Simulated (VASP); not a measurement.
Wanted: the native input for a VASP 6.6.1 run.

| Quantity | Value |
| --- | --- |
| Task | single point |
| Functional | PBE |
| Potentials or basis | VASP PAW PBE potentials, release 64 (Cu, Sb) |
| Cutoff | 520 eV |
| k mesh | 12 × 12 × 12 |
| Occupations | gaussian, width 0.15 eV |
| Spin | no spin polarisation |
| Dipole correction | no |
| Further INCAR settings | ALGO = Fast; EDIFF = 1e-06; NBANDS = 27 |

The structure of Cu3Sb lies in POSCAR:

```
Cu3Sb
1.0
    0.0000000000      3.0698345809      3.2338715432
    3.0698345809      0.0000000000      3.2338715432
    3.0698345809      3.0698345809      0.0000000000
Cu Sb
3 1
Direct
    0.5000000000      0.5000000000      0.5000000000
    0.2500000000      0.2500000000      0.2500000000
    0.7500000000      0.7500000000      0.7500000000
    0.0000000000      0.0000000000      0.0000000000
```

The cell comes from a database or a generator and needn't be the stable form of this composition.

The cell isn't the ideal one: mode 4 frozen in at +0.000 Å, strain +e along z and -e/2 along x and y +0.0350.

These files were run (other wordings do the same):

INCAR

```
SYSTEM = Cu3Sb
  ALGO = Fast
  EDIFF = 1E-6
  ENCUT = 520
  GGA = PE
  ISIF = 2
  ISMEAR = 0
  LASPH = .TRUE.
  LCHARG = .FALSE.
  LREAL = .FALSE.
  LWAVE = .FALSE.
  NBANDS = 27
  NELM = 100
  PREC = Accurate
  SIGMA = 0.15
```

KPOINTS

```
k-points
0
G
  12 12 12
  0 0 0
```

Potentials or basis: VASP PAW PBE potentials, release 64 (Cu, Sb).

Launch:

```sh
$ cat potpaw_PBE.64/Cu/POTCAR potpaw_PBE.64/Sb/POTCAR > POTCAR
$ mpirun -np 1 vasp_std > vasp.out
```

Results of the run:

The pressure is -0.4 GPa and the band gap on the k mesh is none (metal or under the smearing width).

Wall time 4.3 min on 1 thread of Intel(R) Xeon(R) Platinum 8488C (Sapphire Rapids) (shared host), peak memory 0.36 GiB.
